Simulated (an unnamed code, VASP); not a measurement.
# Ge (Germanium) in two plane-wave programs, part 2 of 2

Wanted: the spread between two codes on one cell, functional and k mesh. The cell is taken from a series of runs on this material, whose earlier steps may have relaxed, scaled, displaced or heated it; both programs get it as it stands.

VASP 6.6.1 and the unnamed code.

So far. Step 5 (unnamed code: single point, r2SCAN, spin-orbit coupling, pair …): The run ends at a pressure of 2.04 GPa.

### Step 6. VASP: single point, r2SCAN, spin-orbit coupling, pair 2

Level of this step: r2SCAN, spin-orbit coupling; plane waves and PAW (Ge_d) (VASP).

The same cell, functional, mesh and smearing now go to VASP, with its own data sets.

INCAR

```
SYSTEM = Ge
PREC = Accurate
ENCUT = 550
EDIFF = 1E-06
NELM = 200
ISMEAR = 0
SIGMA = 0.02
LREAL = .FALSE.
ALGO = Normal
METAGGA = R2SCAN
LASPH = .TRUE.
LNONCOLLINEAR = .TRUE.
MAGMOM = 0 0 0 0 0 0
NBANDS = 40
GGA_COMPAT = .FALSE.
LSORBIT = .TRUE.
LORBIT = 11
LWAVE = .FALSE.
LCHARG = .FALSE.
ISIF = 2
EFERMI = MIDGAP
LMIXTAU = .TRUE.
KPAR = 2
```

POSCAR

```
Ge
1.0
    0.0000000000      2.7789424486      2.8748217165
    2.7789424486      0.0000000000      2.8748217165
    2.7789424486      2.7789424486      0.0000000000
Ge
2
Direct
    0.5000000000      0.5000000000      0.5000000000
    0.7500000000      0.7500000000      0.7500000000
```

KPOINTS

```
Automatic mesh
0
Gamma
8 8 8
0 0 0
```

The projector-augmented-wave data sets are Ge_d (PBE family, release 64).

Started as:

```
$ mpirun -np 2 vasp_ncl
```

Numbers of over 12 decimals in the logs are rounded to 6 here.

The log of the run:

```text
[banner, memory and clock lines left out]
running    2 mpi-ranks, on    1 nodes
[...]
[... a notice as in an earlier step ...]

 LDA part: xc-table for (None), standard interpolation
 POSCAR, INCAR and KPOINTS ok, starting setup
[...]
entering main loop
       N       E                     dE             d eps       ncg     rms          rms(c)
DAV:   1     0.263636863168E+03    0.26364E+03   -0.14157E+04  5920   0.412E+03
DAV:   2     0.223073823696E+02   -0.24133E+03   -0.23030E+03  4728   0.943E+02
DAV:   3    -0.271938783522E+02   -0.49501E+02   -0.48836E+02  5272   0.214E+02
DAV:   4    -0.303519093803E+02   -0.31580E+01   -0.31522E+01  5512   0.624E+01
[...]
DAV:  16    -0.277353548062E+02   -0.65256E-05   -0.61274E-07  3744   0.768E-03    0.998E-04
DAV:  17    -0.277353577649E+02   -0.29587E-05   -0.57478E-07  3688   0.716E-03    0.294E-04
DAV:  18    -0.277353583208E+02   -0.55583E-06   -0.14446E-07  3200   0.439E-03
   1 F= -.27735358E+02 E0= -.27735358E+02  d E =-.220863E-26  mag=     0.0000    -0.0000     0.0000
```

Hardware: 2 MPI ranks of AMD EPYC 7R43 (Zen 3), shared host.

From OUTCAR (step 6):

```text
  Total        0.9033207      0.9033207      0.0610676      0.0000000      0.0000000      0.0000000
  in kB       32.5951165     32.5951165      2.2035434      0.0000000      0.0000000      0.0000000
  external PRESSURE =      22.4645921 kB  Pullay stress =       0.0000000 kB

 POSITION                                       TOTAL-FORCE (eV/Angst)
 -----------------------------------------------------------------------------------
      2.77894      2.77894      2.87482         0.000000      0.000000     -0.000000
      4.16841      4.16841      4.31223        -0.000000     -0.000000      0.000000
 -----------------------------------------------------------------------------------
    total drift:                               -0.000000     -0.000000     -0.000000

  FREE ENERGIE OF THE ION-ELECTRON SYSTEM (eV)
  ---------------------------------------------------
  free  energy   TOTEN  =       -27.7353583208 eV

  energy  without entropy=      -27.7353583208  energy(sigma->0) =      -27.73535832

 magnetization (x)
# of ion       s       p       d       tot
------------------------------------------
    1       -0.000  -0.000   0.000  -0.000
    2        0.000  -0.000   0.000  -0.000
--------------------------------------------------
tot          0.000  -0.000   0.000  -0.000

 magnetization (y)
# of ion       s       p       d       tot
------------------------------------------
    1        0.000   0.000  -0.000   0.000
    2       -0.000   0.000  -0.000   0.000
--------------------------------------------------
tot         -0.000   0.000  -0.000   0.000

 magnetization (z)
# of ion       s       p       d       tot
------------------------------------------
    1        0.000  -0.000   0.000  -0.000
    2        0.000  -0.000   0.000  -0.000
--------------------------------------------------
tot          0.000  -0.000   0.000  -0.000

[... 3 further parts left out ...]
[key lines of the parts left out:]
E-fermi :   5.3363
```

The run ends at a pressure of 2.25 GPa.

### Step 7. Comparison

Compared:

```csv
quantity,unnamed code,VASP,difference
pressure (GPa),2.04,2.25,-0.21
gap on the k mesh (eV),0.314,0.289,+0.025
```

A gap on the mesh is an upper bound, since the band edges may lie between its points.

### Step 8. The unnamed code: single point, r2SCAN, spin-orbit coupling, pair 3

With cell and atoms fixed, the geometry can't cause a difference; cores, projectors, grids and the points listed under the comparison can. The cell compared in this pair holds 44.70 Å³, against 44.40 Å³ for the pair before.

The cell is taken from a series of runs on this material, whose earlier steps may have relaxed, scaled, displaced or heated it; both programs get it as it stands.

input.yaml

```yaml
crystal:
  lattice:
    - [0.0, 2.7931207264, 2.864682179]
    - [2.7931207264, 0.0, 2.864682179]
    - [2.7931207264, 2.7931207264, 0.0]
  atoms:
    - { symbol: Ge, position: [0.5, 0.5, 0.5] }
    - { symbol: Ge, position: [0.75, 0.75, 0.75] }
kpoints:
  mp_grid: { grid: [8, 8, 8] }
hamiltonian:
  xc: r2scan
  pseudopotentials: { kind: paw_fr, paw: { folder: soft_1 } }
scf:
  occupations: { method: gaussian, width: 0.02 }
output:
  forces: true
  stress: true
  eigenvalues: true
magnetization:
  noncollinear: true
  spin_orbit: true
```

Started as:

```
$ dft run input.yaml --threads 4 --pin off --max-ram 9216MiB --backend cpu --events-out ev --progress --plain --runs-dir out
```

The log of the run:

```text
[...]
Crystal: 2 atoms, lattice volume = 44.698 Å³
Basis set: ecut = 500 eV, 1131 PW (Γ), exchange–correlation on 120×120×120 points (64 copies of the dense FFT grid, shifted against one another)
Bands: 36, of which v1, the nominal top of the filled ones, is band 28 counted from 1 (27 counted from 0)
[...]
k-point 0: bands = [... 24 lower, 8.5840, 8.5840, 8.6872, 8.6872, 9.0848, 9.0848, 11.0991, 11.0991, ... 4 higher]
  k-point 1: bands = [... 24 lower, 8.0402, 8.0402, 8.2842, 8.2842, 9.9131, 9.9131, 11.6506, 11.6506, ... 4 higher]
  k-point 2: bands = [... 24 lower, 7.4414, 7.4414, 7.7103, 7.7103, 9.5186, 9.5186, 12.3403, 12.3403, ... 4 higher]
  k-point 58: bands = [... 24 lower, 5.3740, 5.3740, 5.3740, 5.3740, 9.6395, 9.6395, 9.6395, 9.6395, ... 4 higher]
[key lines of the parts left out:]
SCF converged after 6 iterations
Magnetization: |M| = 0.0000 μB,  M = (+0.0000, +0.0000, +0.0000) μB
Free energy (F): -8600.347366 eV
Fermi energy:    8.850886 eV
P = ⅓ Tr σ = 1.5113 GPa (15.113 kbar)
```

It took 24 s on 4 threads of Intel Xeon at 2.50GHz (Skylake/Cascade Lake), shared host; peak memory 0.7 GiB.

The run ends at a pressure of 1.51 GPa.

### Step 9. VASP: single point, r2SCAN, spin-orbit coupling, pair 3

The same cell, functional, mesh and smearing now go to VASP, with its own data sets.

INCAR is that of step 6.

POSCAR

```
Ge
1.0
    0.0000000000      2.7931207264      2.8646821790
    2.7931207264      0.0000000000      2.8646821790
    2.7931207264      2.7931207264      0.0000000000
Ge
2
Direct
    0.5000000000      0.5000000000      0.5000000000
    0.7500000000      0.7500000000      0.7500000000
```

KPOINTS is that of step 6.

Started as:

```
$ mpirun -np 2 vasp_ncl
```

The log of the run:

```text
[... set-up lines as in an earlier step ...]
 entering main loop
       N       E                     dE             d eps       ncg     rms          rms(c)
DAV:   1     0.262831300073E+03    0.26283E+03   -0.14200E+04  5896   0.411E+03
DAV:   2     0.223289488780E+02   -0.24050E+03   -0.22946E+03  4720   0.934E+02
DAV:   3    -0.271937355104E+02   -0.49523E+02   -0.48814E+02  5232   0.214E+02
DAV:   4    -0.303609882883E+02   -0.31673E+01   -0.31612E+01  5528   0.623E+01
[...]
DAV:  16    -0.277431255254E+02   -0.82617E-05   -0.88571E-07  4088   0.856E-03    0.941E-04
DAV:  17    -0.277431279351E+02   -0.24097E-05   -0.37821E-07  3704   0.566E-03    0.448E-04
DAV:  18    -0.277431288184E+02   -0.88330E-06   -0.19242E-07  3352   0.445E-03
   1 F= -.27743129E+02 E0= -.27743129E+02  d E =-.759450E-29  mag=    -0.0000     0.0000    -0.0000
```

Hardware: 2 MPI ranks of AMD EPYC 7R43 (Zen 3), shared host.

From OUTCAR (step 9):

```text
  Total        0.6892337      0.6892337      0.0716095      0.0000000      0.0000000      0.0000000
  in kB       24.7053615     24.7053615      2.5668182      0.0000000      0.0000000      0.0000000
  external PRESSURE =      17.3258471 kB  Pullay stress =       0.0000000 kB

 POSITION                                       TOTAL-FORCE (eV/Angst)
 -----------------------------------------------------------------------------------
      2.79312      2.79312      2.86468         0.000000      0.000000     -0.000000
      4.18968      4.18968      4.29702        -0.000000     -0.000000      0.000000
 -----------------------------------------------------------------------------------
    total drift:                               -0.000000     -0.000000     -0.000000

  FREE ENERGIE OF THE ION-ELECTRON SYSTEM (eV)
  ---------------------------------------------------
  free  energy   TOTEN  =       -27.7431288184 eV

  energy  without entropy=      -27.7431288184  energy(sigma->0) =      -27.74312882

 magnetization (x)
# of ion       s       p       d       tot
------------------------------------------
    1       -0.000  -0.000   0.000  -0.000
    2        0.000  -0.000   0.000  -0.000
--------------------------------------------------
tot         -0.000  -0.000   0.000  -0.000

 magnetization (y)
# of ion       s       p       d       tot
------------------------------------------
    1        0.000   0.000  -0.000   0.000
    2        0.000   0.000  -0.000   0.000
--------------------------------------------------
tot          0.000   0.000  -0.000   0.000

 magnetization (z)
# of ion       s       p       d       tot
------------------------------------------
    1       -0.000   0.000  -0.000  -0.000
    2       -0.000   0.000  -0.000   0.000
--------------------------------------------------
tot         -0.000   0.000  -0.000   0.000

[... 1 part as in an earlier step ...]

[... 2 further parts left out ...]
[key lines of the parts left out:]
E-fermi :   5.2509
```

The run ends at a pressure of 1.73 GPa.

### Step 10. Differences

The two programs side by side:

```csv
quantity,unnamed code,VASP,difference
pressure (GPa),1.51,1.73,-0.22
gap on the k mesh (eV),0.329,0.304,+0.025
```

A gap on the mesh is an upper bound, since the band edges may lie between its points.

### Step 11. Results

```
difference in gap on the k mesh (single point, r2SCAN, spin-orbit coupling, pair 1) : 0.040 eV
difference in gap on the k mesh (single point, r2SCAN, spin-orbit coupling, pair 2) : 0.025 eV
difference in gap on the k mesh (single point, r2SCAN, spin-orbit coupling, pair 3) : 0.025 eV
```

**Reading.** The difference in gap on the k mesh is 0.040 eV (single point, r2SCAN, spin-orbit coupling, pair 1), within the 0.08 eV picked in this series as the mark of a large difference. 1 further pair of this series is not shown here. Such differences can come from data sets, numerical settings and the points named under the comparisons, not from the functional's error against experiment.

[Lines on the potential files, build, host, timing and source positions are cut from VASP's logs without a mark.]

[Logs are printed without paths, hosts, clocks, repeated set-up lines and the standing remarks that a program may print on its own settings, such as how far it seeks lower states.]

[Hosts, paths, dates, database ids (printed as entryN), source tags and the programs' standing remarks are cut or masked in the printed files.]

[VASP runs that did not converge can be left out without a line of their own.]
